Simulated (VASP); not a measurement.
A run of VASP 6.6.1:

The input INCAR:

```
SYSTEM = YSb
ALGO = Normal
EDIFF = 1E-6
ENCUT = 520
GGA = PE
ISIF = 2
ISMEAR = 0
LASPH = .True.
LCHARG = .True.
LELF = .True.
LREAL = .False.
LVHAR = .True.
LWAVE = .False.
NBANDS = 15
NELM = 100
PREC = Accurate
SIGMA = 0.012
```

File KPOINTS:

```
k-points
0
Gamma
  8 8 8
  0 0 0
```

POSCAR

```
YSb
1.0
    0.0000000000      3.0950000000      3.0950000000
    3.0950000000      0.0000000000      3.0950000000
    3.0950000000      3.0950000000      0.0000000000
Sb Y
1 1
Direct
    0.0000000000      0.0000000000      0.0000000000
    0.5000000000      0.5000000000      0.5000000000
```

Potentials or basis: VASP PAW PBE potentials, release 64 (Sb, Y_sv).

Launch:

```sh
$ cat potpaw_PBE.64/Sb/POTCAR potpaw_PBE.64/Y_sv/POTCAR > POTCAR
$ mpirun -np 1 vasp_std > vasp.out
```

Hardware: 1 thread of Intel(R) Xeon(R) Platinum 8488C (Sapphire Rapids), on a shared host.

Task: Estimate the wall time of this run.

Result: Run time: 34 s on 1 thread of Intel(R) Xeon(R) Platinum 8488C (Sapphire Rapids) (shared host), peak memory 0.23 GiB. Counts: scf iterations 14, k points 29.
